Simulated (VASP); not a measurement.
**IrRu under changes of volume**

One of the cells (13.693 Å³/atom); the others are scaled copies at fixed shape and fractional positions:

```xyz
2
Lattice="2.7077 0.0000 0.0000 -1.3539 2.3449 0.0000 0.0000 0.0000 4.3132" Properties=species:S:1:pos:R:3 pbc="T T T"
Ir    0.0000    0.0000    2.1566
Ru    1.3539    0.7816    0.0000
```

The cell comes from a database or a generator and needn't be the stable form of this composition.

| Item | Value |
| --- | --- |
| Program | VASP 6.6.1 |
| Functional | PBEsol |
| Potentials or basis | VASP PAW PBE potentials, release 64 (Ir, Ru_pv) |
| Cutoff | 520 eV |
| k mesh | 10 × 10 × 6 |
| Occupations | fermi-dirac, width 0.05 eV |
| Spin | no spin polarisation |

```csv
volume (Å³/atom),energy over the lowest point (meV/atom),pressure (GPa)
13.145,27.98,17.0
13.419,6.82,8.0
13.693,0.00,0.1
13.967,5.93,-6.9
14.241,?,?
```

Q: What does the run at 14.241 Å³/atom give?

A: Energy over the lowest point 23.15 meV/atom; pressure -13.1 GPa.

Worked out: A Birch-Murnaghan fit of order 2 (a polynomial in V^(-2/3)) to the other rows has its minimum at 13.70 Å³/atom with B0 = V·E''(V) = 375 GPa at fixed shape and positions, which overstates the stiffness. It gives 23.56 meV/atom at 14.241 Å³/atom, against the run's 23.15, and -dE/dV = -13.5 GPa, against -13.1.

Energies are extrapolated to zero smearing.

Caveats: the PAW data sets were made with another functional, which shifts forces and pressure a little.

Run times: 5 timed runs behind this (PBEsol equation of state; inputs of 2 atoms) took 13 to 16 s of wall time each (median 14 s), on one MPI rank of Intel Xeon Platinum 8488C (Sapphire Rapids). Launch command: `mpirun -np 1 vasp_std > vasp.out`. The hosts were shared, so the times are rough.
